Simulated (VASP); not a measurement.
Set up this calculation in VASP 6.6.1, as the native input.

| Item | Value |
| --- | --- |
| Task | single point |
| Functional | revPBE |
| Dispersion | D4 |
| Potentials or basis | VASP PAW PBE potentials, release 64 (Se, Zn) |
| Cutoff | 520 eV |
| k mesh | 8 × 8 × 8 |
| Occupations | fermi-dirac, width 0.05 eV |
| Spin | no spin polarisation |
| Dipole correction | no |
| Further INCAR settings | ALGO = Normal; EDIFF = 1e-06; NBANDS = 16 |

The structure of ZnSe (Stilleite) lies in POSCAR:

```
ZnSe
1.0
    0.0000000000      2.8219937697      2.8219937697
    2.8219937697      0.0000000000      2.8219937697
    2.8219937697      2.8219937697      0.0000000000
Se Zn
1 1
Direct
    0.7500000000      0.7500000000      0.7500000000
    0.0000000000      0.0000000000      0.0000000000
```

These files were run (other wordings do the same):

INCAR

```
SYSTEM = ZnSe
  PREC = Accurate
  ENCUT = 520
  EDIFF = 1E-6
  ISMEAR = -1
  SIGMA = 0.05
  LREAL = .False.
  LASPH = .True.
  NELM = 100
  ALGO = Normal
  ISIF = 2
  LWAVE = .False.
  LCHARG = .False.
  GGA = RE
  IVDW = 13
  NBANDS = 16
```

KPOINTS

```
Automatic mesh
0
Gamma
  8 8 8
  0 0 0
```

Potentials or basis: VASP PAW PBE potentials, release 64 (Se, Zn).

Launch:

```bash
$ cat potpaw_PBE.64/Se/POTCAR potpaw_PBE.64/Zn/POTCAR > POTCAR
$ mpirun -np 1 vasp_std > vasp.out
```

It gave:

```
Pressure                   : 0.3 GPa
Band gap on the k mesh     : 1.46 eV, direct
Dispersion energy per atom : -0.558 eV
```

Caveat: the PAW data sets were made with another functional, which shifts forces and pressure a little.

It took 44 s on 1 thread of Intel Xeon 8259CL, with other jobs on the host, peak memory 0.18 GiB.
